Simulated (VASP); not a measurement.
# MgPd (R3m) in VASP: further runs

The runs below take MgPd through single point, with r2SCAN.

All numbers are computed with VASP 6.6.1; they aren't measurements. Logs are shortened: lines on timing, memory, paths and dates and some standing lists are left out, and cuts for length are marked.

## Step 1: The cell of the first run

The structure is trigonal, space group R3m (No. 160). Conventional cell: a = 4.469 Å, b = 4.469 Å, c = 5.473 Å, α = 90.00°, β = 90.00°, γ = 120.00°. Within 2.6 Å of Mg (site symmetry 3m) lie 4 Pd at 1.92 to 2.58 Å. Pd (site symmetry 3m) has 4 Mg at 1.92 to 2.58 Å within 2.6 Å.

## Step 2: Single point, r2SCAN (shortest bond scaled by 0.7)

File POSCAR:

```
MgPd
1.0
    3.1600000000      0.0000000000      0.0000000000
    0.0000000000      3.1600000000      0.0000000000
    0.0000000000      0.0000000000      3.1600000000
Mg Pd
1 1
Direct
   -0.0750000000     -0.0750000000     -0.0750000000
    0.5750000000      0.5750000000      0.5750000000
```

File INCAR.step1:

```
PREC = Accurate ; ENCUT = 660
ISMEAR = -1 ; SIGMA = 0.05
LREAL = False ; LASPH = True
NELM = 120 ; NBANDS = 21
GGA = PE ; ALGO = Normal
EDIFF = 1E-5 ; LWAVE = True
LCHARG = False ; GGA_COMPAT = False
```

File INCAR.step2:

```
PREC = Accurate ; ENCUT = 660
EDIFF = 1E-6 ; ISMEAR = -1
SIGMA = 0.05 ; LREAL = False
LASPH = True ; NELM = 120
ALGO = Normal ; ISIF = 2
LWAVE = False ; LCHARG = False
METAGGA = R2SCAN ; LMIXTAU = True
NBANDS = 21 ; ISTART = 1
GGA_COMPAT = False
```

File KPOINTS:

```
regular mesh
0
Gamma
  10 10 10
```

Potentials or basis: VASP PAW PBE potentials, release 64 (Mg_sv, Pd_sv_GW).

The run is started by

```
$ cat potpaw_PBE.64/Mg_sv/POTCAR potpaw_PBE.64/Pd_sv_GW/POTCAR > POTCAR
$ cp INCAR.step1 INCAR
$ mpirun -np 1 vasp_std > vasp.out
$ cp INCAR.step2 INCAR
$ mpirun -np 1 vasp_std > vasp.out
```

OUTCAR:

```text
PREC = Accurate
   ENCUT = 660
   EDIFF = 1E-6
   ISMEAR = -1
   LREAL = False
   LASPH = True
   NELM = 120
   ISIF = 2
   METAGGA = R2SCAN
   ISTART = 1

 ion  position               nearest neighbor table
   1  0.925  0.925  0.925-   2 1.92
   2  0.575  0.575  0.575-   1 1.92

  LATTYP: Found a simple cubic cell.
 ALAT       =     3.1600000000

  Lattice vectors:

 A1 = (   3.1600000000,   0.0000000000,   0.0000000000)
 A2 = (   0.0000000000,   3.1600000000,   0.0000000000)
 A3 = (   0.0000000000,   0.0000000000,   3.1600000000)

Analysis of symmetry for initial positions (statically):
=====================================================================
 Subroutine PRICEL returns:
 Original cell was already a primitive cell.

 Routine SETGRP: Setting up the symmetry group for a
 simple cubic supercell.

 Subroutine GETGRP returns: Found  6 space group operations
 (whereof  6 operations were pure point group operations)
 out of a pool of 48 trial point group operations.

The static configuration has the point symmetry C_3v.

Analysis of symmetry for dynamics (positions and initial velocities):
=====================================================================
 Subroutine PRICEL returns:
 Original cell was already a primitive cell.

 Routine SETGRP: Setting up the symmetry group for a
 simple cubic supercell.

 Subroutine GETGRP returns: Found  6 space group operations
 (whereof  6 operations were pure point group operations)
 out of a pool of 48 trial point group operations.

The dynamic configuration has the point symmetry C_3v.

 Subroutine INISYM returns: Found  6 space group operations
 (whereof  6 operations are pure point group operations),
 and found     1 'primitive' translations

----------------------------------------------------------------------------------------

                                     Primitive cell

  volume of cell :      31.5545

  direct lattice vectors                    reciprocal lattice vectors
     3.160000000  0.000000000  0.000000000     0.316455696  0.000000000  0.000000000
     0.000000000  3.160000000  0.000000000     0.000000000  0.316455696  0.000000000
     0.000000000  0.000000000  3.160000000     0.000000000  0.000000000  0.316455696

  length of vectors
     3.160000000  3.160000000  3.160000000     0.316455696  0.316455696  0.316455696

  position of ions in fractional coordinates (direct lattice)
     0.925000000  0.925000000  0.925000000
     0.575000000  0.575000000  0.575000000

  ion indices of the primitive-cell ions
   primitive index   ion index
                 1           1
                 2           2

----------------------------------------------------------------------------------------

 KPOINTS: regular mesh

Automatic generation of k-mesh.
 Grid dimensions read from file:
 generate k-points for:   10   10   10

 Generating k-lattice:

  Cartesian coordinates                     Fractional coordinates (reciprocal lattice)
     0.031645570  0.000000000  0.000000000     0.100000000  0.000000000  0.000000000
     0.000000000  0.031645570  0.000000000     0.000000000  0.100000000  0.000000000
     0.000000000  0.000000000  0.031645570     0.000000000  0.000000000  0.100000000

  Length of vectors
     0.031645570  0.031645570  0.031645570

  Shift w.r.t. Gamma in fractional coordinates (k-lattice)
     0.000000000  0.000000000  0.000000000

 Subroutine IBZKPT returns following result:
 ===========================================

 Found    116 irreducible k-points:

 Following reciprocal coordinates:
            Coordinates               Weight
  0.000000  0.000000  0.000000      1.000000
  0.100000  0.000000  0.000000      6.000000
  0.200000  0.000000  0.000000      6.000000
  0.300000  0.000000  0.000000      6.000000
  0.400000  0.000000  0.000000      6.000000
  0.500000  0.000000  0.000000      3.000000
[... 16 lines left out ...]
  0.300000  0.300000  0.000000      6.000000
 -0.300000  0.300000  0.000000      6.000000
 [... further k-points ...]
   k-points           NKPTS =    116   k-points in BZ     NKDIM =    116   number of bands    NBANDS=     21
   number of dos      NEDOS =    301   number of ions     NIONS =      2
   total plane-waves  NPLWV =  21952
   dimension x,y,z NGX =    28 NGY =   28 NGZ =   28
   dimension x,y,z NGXF=    56 NGYF=   56 NGZF=   56
   ions per type =               1   1
   NGX,Y,Z   is equivalent  to a cutoff of  14.73, 14.73, 14.73 a.u.
   NGXF,Y,Z  is equivalent  to a cutoff of  29.46, 29.46, 29.46 a.u.
 SYSTEM =  unknown system
   PREC   = accura    normal or accurate (medium, high low for compatibility)
   ISTART =      1    job   : 0-new  1-cont  2-samecut
   ICHARG =      0    charge: 1-file 2-atom 10-const
   ISPIN  =      1    spin polarized calculation?
   LNONCOLLINEAR =      F non collinear calculations
   LSORBIT =      F    spin-orbit coupling
   LASPH  =      T    aspherical Exc in radial PAW
   ENCUT  =  660.0 eV  48.51 Ry    6.96 a.u.   6.62  6.62  6.62*2*pi/ulx,y,z
   NELM   =    120;   NELMIN=  2; NELMDL=  0     # of ELM steps
   EDIFF  = 0.1E-05   stopping-criterion for ELM
   LREAL  =      F    real-space projection
   EDIFFG = 0.1E-04   stopping-criterion for IOM
   NSW    =      0    number of steps for IOM
   IBRION =     -1    ionic relax: 0-MD 1-quasi-New 2-CG
   NFREE  =      0    steps in history (QN), initial steepest desc. (CG)
   ISIF   =      2    stress and relaxation
   ISYM   =      2    0-nonsym 1-usesym 2-fastsym
   POTIM  = 0.5000    time-step for ionic-motion
   TEBEG  =    0.0;   TEEND  =   0.0 temperature during run
   PSTRESS=    0.0 pullay stress
   NELECT =      28.0000    total number of electrons
   NUPDOWN=      -1.0000    fix difference up-down
   EMIN   =  10.00;   EMAX   =-10.00  energy-range for DOS
   EFERMI =   0.00;   METHOD = LEGACY
   ISMEAR =    -1;   SIGMA  =   0.05  broadening in eV -4-tet -1-fermi 0-gaus
   EFERMI_NEDOS =   21; number of points for ismear=-14 and -15
   IALGO  =     38    algorithm
   IMIX   =      4    mixing-type and parameters
     AMIX     =   0.40;   BMIX     =  1.00
     AMIX_MAG =   1.60;   BMIX_MAG =  1.00
  volume/ion in A,a.u.               =      15.78       106.47
  Fermi-wavevector in a.u.,A,eV,Ry     =   1.573163  2.972847 33.672273  2.474842
  Thomas-Fermi vector in A             =   2.674489
   LORBIT       =      0    0 simple, 1 ext, 2 COOP (PROOUT), +10 PAW based schemes
   METAGGA = R2SCAN    functional components
   LHFCALC =     F    Hartree Fock is set to
   AEXX    =    0.0000 exact exchange contribution
   IVDW    =     0    specifies the selected vdW correction
   LEPSILON=     F    determine dielectric tensor
   LRPA    =     F    only Hartree local field effects (RPA)
 non-spin polarized calculation
  energy-cutoff  :      660.00
  volume of cell :       31.55
 maximum number of plane-waves:      1233
   NGX = 13   NGY = 13   NGZ = 13

 number of electron      28.0000001 magnetization

 Free energy of the ion-electron system (eV)
  ---------------------------------------------------
  ext. energy  EPLUGINS =         0.00000000
  ---------------------------------------------------
  free energy    TOTEN  =       -24.53811191 eV

  energy without entropy =      -24.53303880  energy(sigma->0) =      -24.53557536

 E-fermi :   5.9755     XC(G=0): -12.2454

 val. band max:        5.9519755469   @ k =   0.5000   0.4000   0.0000
 cond. band min:       5.9847028402   @ k =  -0.4000   0.4000   0.3000
 fundamental gap:      0.0327272933
 Fermi energy:         5.9754824561

 k-point     1 :       0.0000    0.0000    0.0000
  band No.  band energies     occupation
      1     -81.0995      2.00000
      2     -72.3404      2.00000
      3     -46.2928      2.00000
      4     -45.9472      2.00000
      5     -45.9472      2.00000
      6     -37.5456      2.00000
[... 13 lines left out ...]
     20      19.2667      0.00000
     21      24.8379      0.00000

 k-point     2 :       0.1000    0.0000    0.0000
  band No.  band energies     occupation
      1     -81.0992      2.00000
      2     -72.3404      2.00000
      3     -46.2943      2.00000
      4     -45.9507      2.00000
      5     -45.9468      2.00000
      6     -37.5463      2.00000
[... 13 lines left out ...]
     20      20.2203      0.00000
     21      24.2597      0.00000

 k-point     3 :       0.2000    0.0000    0.0000
  band No.  band energies     occupation
      1     -81.0983      2.00000
      2     -72.3403      2.00000
      3     -46.2983      2.00000
      4     -45.9597      2.00000
      5     -45.9457      2.00000
      6     -37.5480      2.00000
[... 13 lines left out ...]
     20      22.4623      0.00000
     21      23.1863      0.00000

 k-point     4 :       0.3000    0.0000    0.0000
  band No.  band energies     occupation
      1     -81.0972      2.00000
      2     -72.3402      2.00000
      3     -46.3035      2.00000
      4     -45.9705      2.00000
      5     -45.9443      2.00000
      6     -37.5499      2.00000
[... 13 lines left out ...]
     20      21.9141      0.00000
     21      22.8323      0.00000

 k-point     5 :       0.4000    0.0000    0.0000
  band No.  band energies     occupation
      1     -81.0963      2.00000
      2     -72.3402      2.00000
      3     -46.3081      2.00000
      4     -45.9789      2.00000
      5     -45.9432      2.00000
      6     -37.5517      2.00000
[... 13 lines left out ...]
     20      20.4268      0.00000
     21      21.8360      0.00000
[... 382 lines left out ...]
     20      21.2134      0.00000
     21      22.1067      0.00000

 k-point    22 :       0.5000    0.2000    0.0000
  band No.  band energies     occupation
      1     -81.0948      2.00000
      2     -72.3400      2.00000
      3     -46.3153      2.00000
      4     -45.9862      2.00000
      5     -45.9503      2.00000
      6     -37.5528      2.00000
[... 13 lines left out ...]
     20      20.7852      0.00000
     21      21.6060      0.00000

 k-point    23 :       0.3000    0.3000    0.0000
  band No.  band energies     occupation
      1     -81.0950      2.00000
      2     -72.3400      2.00000
      3     -46.3138      2.00000
      4     -45.9824      2.00000
      5     -45.9538      2.00000
      6     -37.5530      2.00000
[... 13 lines left out ...]
     20      21.0179      0.00000
     21      23.7717      0.00000

 k-point    24 :      -0.3000    0.3000    0.0000
  band No.  band energies     occupation
      1     -81.0950      2.00000
      2     -72.3399      2.00000
      3     -46.3146      2.00000
      4     -45.9822      2.00000
      5     -45.9538      2.00000
      6     -37.5511      2.00000
[... 13 lines left out ...]
     20      21.7390      0.00000
     21      22.9372      0.00000

 [... further k-points ...]

------------------------ aborting loop because EDIFF is reached ----------------------------------------

  FORCE on cell =-STRESS in cart. coord.  units (eV):
  Direction    XX          YY          ZZ          XY          YZ          ZX
  --------------------------------------------------------------------------------------
  -------------------------------------------------------------------------------------
  Total        6.1225550      6.1225550      6.1225550      5.1686525      5.1686525      5.1686525
  in kB      310.8723009    310.8723009    310.8723009    262.4379674    262.4379674    262.4379674
  external PRESSURE =     310.8723009 kB  Pullay stress =       0.0000000 kB

 VOLUME and BASIS-vectors are now :
 -----------------------------------------------------------------------------
  energy-cutoff  :      660.00
  volume of cell :       31.55
      direct lattice vectors                 reciprocal lattice vectors
     3.160000000  0.000000000  0.000000000     0.316455696  0.000000000  0.000000000
     0.000000000  3.160000000  0.000000000     0.000000000  0.316455696  0.000000000
     0.000000000  0.000000000  3.160000000     0.000000000  0.000000000  0.316455696

 POSITION                                       TOTAL-FORCE (eV/Angst)
 -----------------------------------------------------------------------------------
      2.92300      2.92300      2.92300         5.753584      5.753584      5.753584
      1.81700      1.81700      1.81700        -5.753584     -5.753584     -5.753584
 -----------------------------------------------------------------------------------
    total drift:                               -0.012448     -0.012448     -0.012441

  FREE ENERGIE OF THE ION-ELECTRON SYSTEM (eV)
  ---------------------------------------------------
  free  energy   TOTEN  =       -24.5381119090 eV

  energy  without entropy=      -24.5330388030  energy(sigma->0) =      -24.53557536
```

It took 3.4 min on 1 thread of Intel Xeon 6975P-C (Granite Rapids), shared host; peak memory 0.27 GiB.

Results:

- Free energy: -24.5381 eV
- Pressure: 31.1 GPa
- Largest force: 9.965 eV/Å
- Band gap on the k mesh: zero (bands 14 and 15 overlap by 3.98 eV)

Forces on the atoms (eV/Å):
```
Mg   5.754  5.754  5.754
Pd  -5.754 -5.754 -5.754
```

Stress tensor (GPa, compression positive):
```
31.09 26.24 26.24
26.24 31.09 26.24
26.24 26.24 31.09
```

Caveat: the cell differs from its parent crystal (shortest bond scaled by 0.7); atoms lie so close that the PAW spheres overlap strongly, which falsifies energies and pressures; the cell stands under pressure; the PAW data sets were made with another functional, which shifts forces and pressure a little.

## Step 3: Single point, r2SCAN (shortest bond scaled by 0.7)

POSCAR is that of step 2.

Changes to INCAR.step1 since step 2:

```diff
@@ -1,2 +1,2 @@
-PREC = Accurate ; ENCUT = 660
+PREC = Accurate ; ENCUT = 750
 ISMEAR = -1 ; SIGMA = 0.05
```

Changes to INCAR.step2 since step 2:

```diff
@@ -1,2 +1,2 @@
-PREC = Accurate ; ENCUT = 660
+PREC = Accurate ; ENCUT = 750
 EDIFF = 1E-6 ; ISMEAR = -1
```

KPOINTS is that of step 2.

Potentials or basis: VASP PAW PBE potentials, release 64 (Mg_sv, Pd_sv_GW).

The run is started by

```
$ cat potpaw_PBE.64/Mg_sv/POTCAR potpaw_PBE.64/Pd_sv_GW/POTCAR > POTCAR
$ cp INCAR.step1 INCAR
$ mpirun -np 1 vasp_std > vasp.out
$ cp INCAR.step2 INCAR
$ mpirun -np 1 vasp_std > vasp.out
```

Wall time 9.8 min (1 thread of Intel Xeon Platinum 8259CL at 2.50GHz (Skylake/Cascade Lake), shared host); peak memory 0.3 GiB.

Results (log left out):

* Free energy: -24.5314 eV
* Pressure: 31.0 GPa
* Largest force: 9.960 eV/Å
* Band gap on the k mesh: zero (bands 14 and 15 overlap by 3.98 eV)

Forces in eV/Å, atoms in the order of the input:
```
Mg   5.751  5.751  5.751
Pd  -5.751 -5.751 -5.751
```

Stress tensor (GPa, compression positive):
```
31.05 26.24 26.24
26.24 31.05 26.24
26.24 26.24 31.05
```

Levels at points of the mesh, in eV from the Fermi level:
| k point | band 12 | band 13 | band 14 | band 15 | band 16 | band 17 |
| --- | --- | --- | --- | --- | --- | --- |
| (0.00, 0.00, 0.00) | -2.89 | -2.50 | -2.50 | 6.96 | 6.96 | 9.33 |
| (0.50, 0.00, 0.00) | -3.35 | -3.28 | -2.46 | -0.56 | 9.81 | 11.56 |
| (0.50, 0.50, 0.00) | -3.19 | -1.91 | -0.17 | 0.37 | 2.75 | 5.05 |
| (0.50, 0.50, 0.50) | -1.88 | -1.88 | 3.42 | 3.42 | 3.58 | 6.01 |

Caveat: the cell differs from its parent crystal (shortest bond scaled by 0.7); atoms lie so close that the PAW spheres overlap strongly, which falsifies energies and pressures; the cell stands under pressure; the PAW data sets were made with another functional, which shifts forces and pressure a little.
